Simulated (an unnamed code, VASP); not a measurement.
# Cross-check of SiC (Moissanite 6O SiC) between VASP and the unnamed code

Wanted: the spread between two codes on one cell, functional and k mesh. The structure shown is the end of the unnamed-code relaxation below.

Calculated with the unnamed code; plane waves, with VASP 6.6.1 beside it; HSE06.

## 1. The structure

Symmetry: P6_3mc, No. 186, hexagonal system. The conventional cell has a = 3.074 Å, b = 3.074 Å, c = 15.076 Å, α = 90.00°, β = 90.00°, γ = 120.00°. Nearest to Si lie 4 C at 1.88 Å. Nearest to Si lie 4 C at 1.88 to 1.89 Å. Si has 4 C at 1.88 to 1.89 Å nearest. C has 4 Si at 1.88 to 1.89 Å nearest. Nearest to C lie 4 Si at 1.88 Å. Nearest to C lie 4 Si at 1.88 to 1.89 Å. Farther neighbours are not listed.

As a file:

```cif
data_structure
_symmetry_space_group_name_H-M 'P6_3mc'
_symmetry_Int_Tables_number 186
_cell_length_a 3.0740
_cell_length_b 3.0740
_cell_length_c 15.0755
_cell_angle_alpha 90.000
_cell_angle_beta 90.000
_cell_angle_gamma 120.000
_cell_volume 123.37
loop_
_atom_site_label
_atom_site_type_symbol
_atom_site_symmetry_multiplicity
_atom_site_Wyckoff_symbol
_atom_site_fract_x
_atom_site_fract_y
_atom_site_fract_z
_atom_site_occupancy
Si1 Si 2 b 0.33333 0.66667 0.35769 1
Si2 Si 2 a 0.00000 0.00000 0.02448 1
Si3 Si 2 b 0.66667 0.33333 0.19117 1
C1 C 2 a 0.00000 0.00000 0.14986 1
C2 C 2 b 0.33333 0.66667 0.48272 1
C3 C 2 b 0.66667 0.33333 0.31622 1
```

## 2. The unnamed code: relaxation, HSE06

The unnamed code runs on its default PAW (the set named soft_2) files.

This run makes the geometry at which the two programs are then compared.

input.yaml reads:

```yaml
crystal:
  lattice:
    - [1.5474343528, -2.6802603656, 0.0]
    - [1.5474343528, 2.6802603656, 0.0]
    - [0.0, 0.0, 15.1862117222]
  atoms:
    - { symbol: Si, position: [0.1666627257, 0.8333372743, 0.8577075823] }
    - { symbol: Si, position: [0.8333372743, 0.1666627257, 0.3577075823] }
    - { symbol: Si, position: [0.5000000386, 0.4999999614, 0.5244808871] }
    - { symbol: Si, position: [0.4999999614, 0.5000000386, 0.0244808871] }
    - { symbol: Si, position: [0.8333309893, 0.1666690107, 0.6912136957] }
    - { symbol: Si, position: [0.1666690107, 0.8333309893, 0.1912136957] }
    - { symbol: C, position: [0.5000013904, 0.4999986096, 0.6498384397] }
    - { symbol: C, position: [0.4999986096, 0.5000013904, 0.1498384397] }
    - { symbol: C, position: [0.1666671622, 0.8333328378, 0.9826935916] }
    - { symbol: C, position: [0.8333328378, 0.1666671622, 0.4826935916] }
    - { symbol: C, position: [0.8333307849, 0.1666692151, 0.8162058037] }
    - { symbol: C, position: [0.1666692151, 0.8333307849, 0.3162058037] }
kpoints:
  mp_grid: { grid: [6, 6, 2] }
hamiltonian:
  xc: hse06
scf:
  occupations: { method: fixed }
output:
  forces: true
  stress: true
  eigenvalues: true
relax:
  adjacent_minimum: "off"
  f_tol: 0.001
  max_steps: 60
  cell: { stress_tol: 0.01 }
```

Command:

```bash
$ dft run input.yaml --threads 16 --pin off --max-ram 61440MiB --backend cuda --events-out ev --progress --plain --runs-dir out --max-vram 78GiB
```

Numbers of over 12 decimals in the logs are rounded to 6 here.

What it wrote:

```text
Warning: 8 symmetry operations that the atoms keep within the bar at which the run's group was sought (crystal.symmetry.tolerance 1.0e-5, or twice it) were not taken beside the 4 unitary ones that the detection took (of a slab, those that keep its plane). If the more symmetric cell is meant, write the vectors of crystal.lattice to more decimals, or, with the positions in fractional coordinates, give it by lengths and angles (which lays the cell in the standard orientation, to which the deck's other Cartesian keys then refer), with the lengths that are meant to be equal typed equal, the angles
Engine: dft, aarch64-unknown-linux-gnu
Pseudopotentials: kind: paw
Pseudopotential: Si, paw, valence charge 4, recommended cutoff 420 eV (normal), Si.paw
Pseudopotential: C, paw, valence charge 4, recommended cutoff 420 eV (normal), C.paw
Functional definition: HSE06
  parameter a = 0.25
  parameter omega = 0.11/bohr
  exchange = pbe_x - a*pbe_x_sr(omega) + a*exact_x_sr(omega)
  correlation = pbe_c
davidson cushion auto → on  (no smearing: the cushion is to keep the highest requested band from converging to the state above it; pin scf.eigensolver.cushion to override)
device memory: the entry about to start is reckoned to put 1.7 GiB on a device that reports 177.5 GiB free (of which the cap on the GPU budget leaves the run 78.0 GiB)
[...]
Basis set: ecut = 420 eV, 2451 PW (Γ), exchange–correlation on 48×48×216 points (8 copies of the dense FFT grid, shifted against one another)
[...]
k-points: 26 of 72
[...]
hybrid SCF converged: 2 outer / 6 inner (+0 warm-up), last move |dexx| = 3.13e-13 eV, tail = 1.53e-12 eV
[...]
- { symbol: Si, position: [0.166667, 0.833333, 0.191170] }
    - { symbol: C, position: [0.500000, 0.500000, 0.649859] }
    - { symbol: C, position: [0.500000, 0.500000, 0.149859] }
    - { symbol: C, position: [0.166667, 0.833333, 0.982722] }
    - { symbol: C, position: [0.833333, 0.166667, 0.482722] }
    - { symbol: C, position: [0.833333, 0.166667, 0.816218] }
    - { symbol: C, position: [0.166667, 0.833333, 0.316218] }
```

Elapsed: 40 s, on 1 × NVIDIA GB200 (shared by up to 2 runs) with 16 threads of Arm Neoverse V2, shared host; peak memory 2.7 GiB.

## 3. VASP: single point, HSE06

The same cell, functional and mesh now go to VASP, with its own data sets.

Lines of VASP's logs that name or quote its potential files are left out.

The run reads the wave functions of an earlier VASP run, which isn't shown here.

INCAR reads:

```
SYSTEM = SiC
PREC = Accurate
ENCUT = 520
EDIFF = 1E-06
NELM = 100
ISMEAR = 0
SIGMA = 0.01
LREAL = .FALSE.
ALGO = Normal
LHFCALC = .TRUE.
AEXX = 0.25
GGA = PE
HFSCREEN = 0.208
LASPH = .TRUE.
NBANDS = 36
PRECFOCK = Fast
LORBIT = 11
LWAVE = .FALSE.
LCHARG = .FALSE.
KPAR = 8
NCORE = 2
ISIF = 2
```

POSCAR reads:

```
SiC
1.0
    1.5369838182     -2.6621340507      0.0000000000
    1.5369838182      2.6621340507      0.0000000000
    0.0000000000      0.0000000000     15.0755354296
Si C
6 6
Direct
    0.1666666517      0.8333333483      0.8576906644
    0.8333333483      0.1666666517      0.3576906644
    0.5000000006      0.4999999994      0.5244799920
    0.4999999994      0.5000000006      0.0244799920
    0.8333333158      0.1666666842      0.6911704380
    0.1666666842      0.8333333158      0.1911704380
    0.4999999768      0.5000000232      0.6498590312
    0.5000000232      0.4999999768      0.1498590312
    0.1666666580      0.8333333420      0.9827216422
    0.8333333420      0.1666666580      0.4827216422
    0.8333333126      0.1666666874      0.8162182322
    0.1666666874      0.8333333126      0.3162182322
```

KPOINTS reads:

```
Automatic mesh
0
Gamma
6 6 2
0 0 0
```

PAW data sets: Si and C (PBE family, release 64).

Command:

```bash
$ mpirun -np 16 vasp_std
```

What it wrote:

```text
[banner, memory and clock lines left out]
running   16 mpi-ranks, on    1 nodes
 distrk:  each k-point on    2 cores,    8 groups
 distr:  one band on    2 cores,    1 groups

 POSCAR found type information on POSCAR SiC
 POSCAR found :  2 types and      12 ions
 LDA part: xc-table for (Slater+PW92), standard interpolation
 found WAVECAR, reading the header
 POSCAR, INCAR and KPOINTS ok, starting setup
 FFT: planning ... GRIDC
 FFT: planning ... GRID_SOFT
 FFT: planning ... GRID
 reading WAVECAR
 the WAVECAR file was read successfully
 initial charge from wavefunction
 entering main loop
       N       E                     dE             d eps       ncg     rms          rms(c)
DAV:   1    -0.104520342963E+03   -0.10452E+03   -0.17296E+00  1024   0.666E+00    0.659E+00
DAV:   2    -0.104532571988E+03   -0.12229E-01   -0.48324E-02  1240   0.105E+00    0.471E+00
DAV:   3    -0.104529411306E+03    0.31607E-02   -0.15298E-03  1252   0.197E-01    0.276E+00
DAV:   4    -0.104528316516E+03    0.10948E-02   -0.51206E-04  1152   0.965E-02    0.159E+00
DAV:   5    -0.104527969979E+03    0.34654E-03   -0.15469E-04  1144   0.548E-02    0.900E-01
DAV:   6    -0.104527860128E+03    0.10985E-03   -0.37764E-05  1148   0.301E-02    0.512E-01
DAV:   7    -0.104527822838E+03    0.37291E-04   -0.12526E-05  1188   0.188E-02    0.290E-01
DAV:   8    -0.104527811545E+03    0.11292E-04   -0.38681E-06  1140   0.109E-02    0.166E-01
DAV:   9    -0.104527808320E+03    0.32253E-05   -0.11092E-06   712   0.611E-03    0.961E-02
DAV:  10    -0.104527807468E+03    0.85228E-06   -0.52376E-07   700   0.438E-03
   1 F= -.10452781E+03 E0= -.10452781E+03  d E =-.469152E-19
```

OUTCAR, selected parts (step 3):

```text
ion  position               nearest neighbor table
   1  0.167  0.833  0.858-  11 1.88  11 1.88  11 1.88   9 1.88   5 3.07   5 3.07   5 3.07   4 3.08
                             4 3.08   4 3.08
   2  0.833  0.167  0.358-  12 1.88  12 1.88  12 1.88  10 1.88   6 3.07   6 3.07   6 3.07   3 3.08
                             3 3.08   3 3.08
   3  0.500  0.500  0.524-  10 1.88  10 1.88  10 1.88   7 1.89   5 3.08   5 3.08   5 3.08   2 3.08
                             2 3.08   2 3.08
   4  0.500  0.500  0.024-   9 1.88   9 1.88   9 1.88   8 1.89   6 3.08   6 3.08   6 3.08   1 3.08
                             1 3.08   1 3.08
   5  0.833  0.167  0.691-   7 1.88   7 1.88   7 1.88  11 1.89   1 3.07   1 3.07   1 3.07   3 3.08
                             3 3.08   3 3.08
   6  0.167  0.833  0.191-   8 1.88   8 1.88   8 1.88  12 1.89   2 3.07   2 3.07   2 3.07   4 3.08
                             4 3.08   4 3.08
   7  0.500  0.500  0.650-   5 1.88   5 1.88   5 1.88   3 1.89
   8  0.500  0.500  0.150-   6 1.88   6 1.88   6 1.88   4 1.89
   9  0.167  0.833  0.983-   4 1.88   4 1.88   4 1.88   1 1.88
  10  0.833  0.167  0.483-   3 1.88   3 1.88   3 1.88   2 1.88
  11  0.833  0.167  0.816-   1 1.88   1 1.88   1 1.88   5 1.89
  12  0.167  0.833  0.316-   2 1.88   2 1.88   2 1.88   6 1.89

  LATTYP: Found a hexagonal cell.
 ALAT       =     3.0739676253
 C/A-ratio  =     4.9042596629

 Subroutine GETGRP returns: Found 12 space group operations
 (whereof  2 operations were pure point group operations)

The static configuration has the point symmetry C_1h.
 The point group associated with its full space group is C_6v.

 Found     14 irreducible k-points:

   k-points           NKPTS =     14   k-points in BZ     NKDIM =     72   number of bands    NBANDS=     36

   dimension x,y,z NGX =    24 NGY =   24 NGZ =  112
   dimension x,y,z NGXF=    48 NGYF=   48 NGZF=  224

   ENCUT  =  520.0 eV  38.22 Ry    6.18 a.u.   5.72  5.72 28.03*2*pi/ulx,y,z

   NELECT =      48.0000    total number of electrons

 k-points in reciprocal lattice and weights: Automatic mesh
   0.00000000  0.00000000  0.00000000       0.014
   0.16666667  0.00000000  0.00000000       0.083
   0.33333333  0.00000000  0.00000000       0.083
   0.50000000 -0.00000000  0.00000000       0.042
   0.16666667  0.16666667  0.00000000       0.083
   0.33333333  0.16666667  0.00000000       0.167
   0.33333333  0.33333333  0.00000000       0.028
   0.00000000  0.00000000  0.50000000       0.014
   0.16666667  0.00000000  0.50000000       0.083
[...]
0.33333333  0.16666667  0.50000000       0.167
   0.33333333  0.33333333  0.50000000       0.028

  exchange ACFDT corr.  =         0.00000000  see jH, gK, PRB 81, 115126

 average (electrostatic) potential at core
       1 -76.6169       2 -76.6169       3 -76.6684       4 -76.6684       5 -76.6022
       6 -76.6022       7 -40.8243       8 -40.8243       9 -40.9037      10 -40.9037
      11 -40.8395      12 -40.8395

 E-fermi :   7.6718

 k-point     1 :       0.0000    0.0000    0.0000
  band No.  band energies     occupation
    ...
     20       7.2817      2.00000
     21       7.2817      2.00000
     22       7.5873      2.00000
     23       7.6120      2.00000
     24       7.6120      2.00000
     25      14.0322      0.00000
     26      14.2098      0.00000
     27      14.6452      0.00000
     28      15.1864      0.00000
     29      15.2933      0.00000
    ...

 k-point     2 :       0.1667    0.0000    0.0000
  band No.  band energies     occupation
    ...
     20       6.1714      2.00000
     21       6.7772      2.00000
     22       6.8172      2.00000
     23       7.2567      2.00000
     24       7.3533      2.00000
     25      13.4633      0.00000
     26      13.8777      0.00000
     27      13.9771      0.00000
     28      14.7157      0.00000
     29      15.2430      0.00000
    ...

 k-point     3 :       0.3333    0.0000    0.0000
  band No.  band energies     occupation
    ...
     20       5.7247      2.00000
     21       5.9732      2.00000
     22       5.9985      2.00000
     23       6.4456      2.00000
     24       6.7062      2.00000
     25      11.4159      0.00000
     26      11.5014      0.00000
     27      12.4077      0.00000
     28      13.0273      0.00000
     29      14.0395      0.00000
    ...

  Total       -0.3077747     -0.3077747     -0.2909093      0.0000000      0.0000000      0.0000000
  in kB       -3.9970676     -3.9970676     -3.7780376      0.0000000      0.0000000      0.0000000
  external PRESSURE =      -3.9240576 kB  Pullay stress =       0.0000000 kB

  energy-cutoff  :      520.00
  volume of cell :      123.37
      direct lattice vectors                 reciprocal lattice vectors
     1.536983818 -2.662134051  0.000000000     0.325312469 -0.187819242  0.000000000
     1.536983818  2.662134051  0.000000000     0.325312469  0.187819242  0.000000000
     0.000000000  0.000000000 15.075535430     0.000000000  0.000000000  0.066332636

 POSITION                                       TOTAL-FORCE (eV/Angst)
 -----------------------------------------------------------------------------------
      1.53698      1.77476     12.93015        -0.000000      0.000000      0.000691
      1.53698     -1.77476      5.39238        -0.000000      0.000000      0.000691
      1.53698     -0.00000      7.90682        -0.000000     -0.000000     -0.002511
      1.53698      0.00000      0.36905         0.000000      0.000000     -0.002511
      1.53698     -1.77476     10.41976        -0.000000      0.000000      0.002417
      1.53698      1.77476      2.88200         0.000000     -0.000000      0.002417
      1.53698      0.00000      9.79697         0.000000     -0.000000      0.000549
      1.53698     -0.00000      2.25921         0.000000      0.000000      0.000549
      1.53698      1.77476     14.81505         0.000000     -0.000000     -0.001186
      1.53698     -1.77476      7.27729        -0.000000      0.000000     -0.001186
      1.53698     -1.77476     12.30493        -0.000000      0.000000      0.000039
      1.53698      1.77476      4.76716        -0.000000      0.000000      0.000039
 -----------------------------------------------------------------------------------
    total drift:                                0.000009     -0.000005      0.000092

  FREE ENERGIE OF THE ION-ELECTRON SYSTEM (eV)
  ---------------------------------------------------
  free  energy   TOTEN  =      -104.5278074679 eV

  energy  without entropy=     -104.5278074679  energy(sigma->0) =     -104.52780747

 total charge
# of ion       s       p       d       tot
------------------------------------------
    1        0.718   0.991   0.000   1.709
    2        0.718   0.991   0.000   1.709
    3        0.718   0.989   0.000   1.707
    4        0.718   0.989   0.000   1.707
    5        0.718   0.988   0.000   1.706
    6        0.718   0.988   0.000   1.706
    7        0.840   1.719   0.000   2.559
    8        0.840   1.719   0.000   2.559
    9        0.840   1.717   0.000   2.556
   10        0.840   1.717   0.000   2.556
   11        0.839   1.718   0.000   2.557
   12        0.839   1.718   0.000   2.557
--------------------------------------------------
tot          9.346  16.243   0.000  25.589

[... 3 further parts left out ...]
```

The run ends at a pressure of -0.39 GPa, with forces up to 0.0025 eV/Å.

## 4. Side by side

Known differences besides the potentials themselves: exact exchange at q = 0 is treated differently, which shows on coarse meshes; VASP keeps PBE cores, the unnamed code makes them for the functional; fixed occupations in the unnamed code, narrow Gaussian smearing in VASP; the cutoff is 420 eV in the unnamed code and 520 eV in VASP; VASP takes a coarser grid for exact exchange (PRECFOCK = Fast). Total energies have different zeros and are not compared.

Compared:

```csv
quantity,unnamed code,VASP,difference
pressure (GPa),0.00,-0.39,+0.39
gap on the k mesh (eV),2.919,2.923,-0.004
```

A gap on the mesh is an upper bound, since the band edges may lie between its points.

## 5. Summary of results

- difference in gap on the k mesh (single point, HSE06): -0.0040 eV

The difference in gap on the k mesh is -0.0040 eV (single point, HSE06), within the 0.08 eV picked in this series as the mark of a large difference. Such differences can come from data sets, numerical settings and the points named under the comparisons, not from the functional's error against experiment.

[Lines on the potential files, build, host, timing and source positions are cut from VASP's logs without a mark.]

[Logs are printed without paths, hosts, clocks, repeated set-up lines and the standing remarks that a program may print on its own settings, such as how far it seeks lower states.]

[Hosts, paths, dates, database ids (printed as entryN), source tags and the programs' standing remarks are cut or masked in the printed files.]

[VASP runs that did not converge can be left out without a line of their own.]
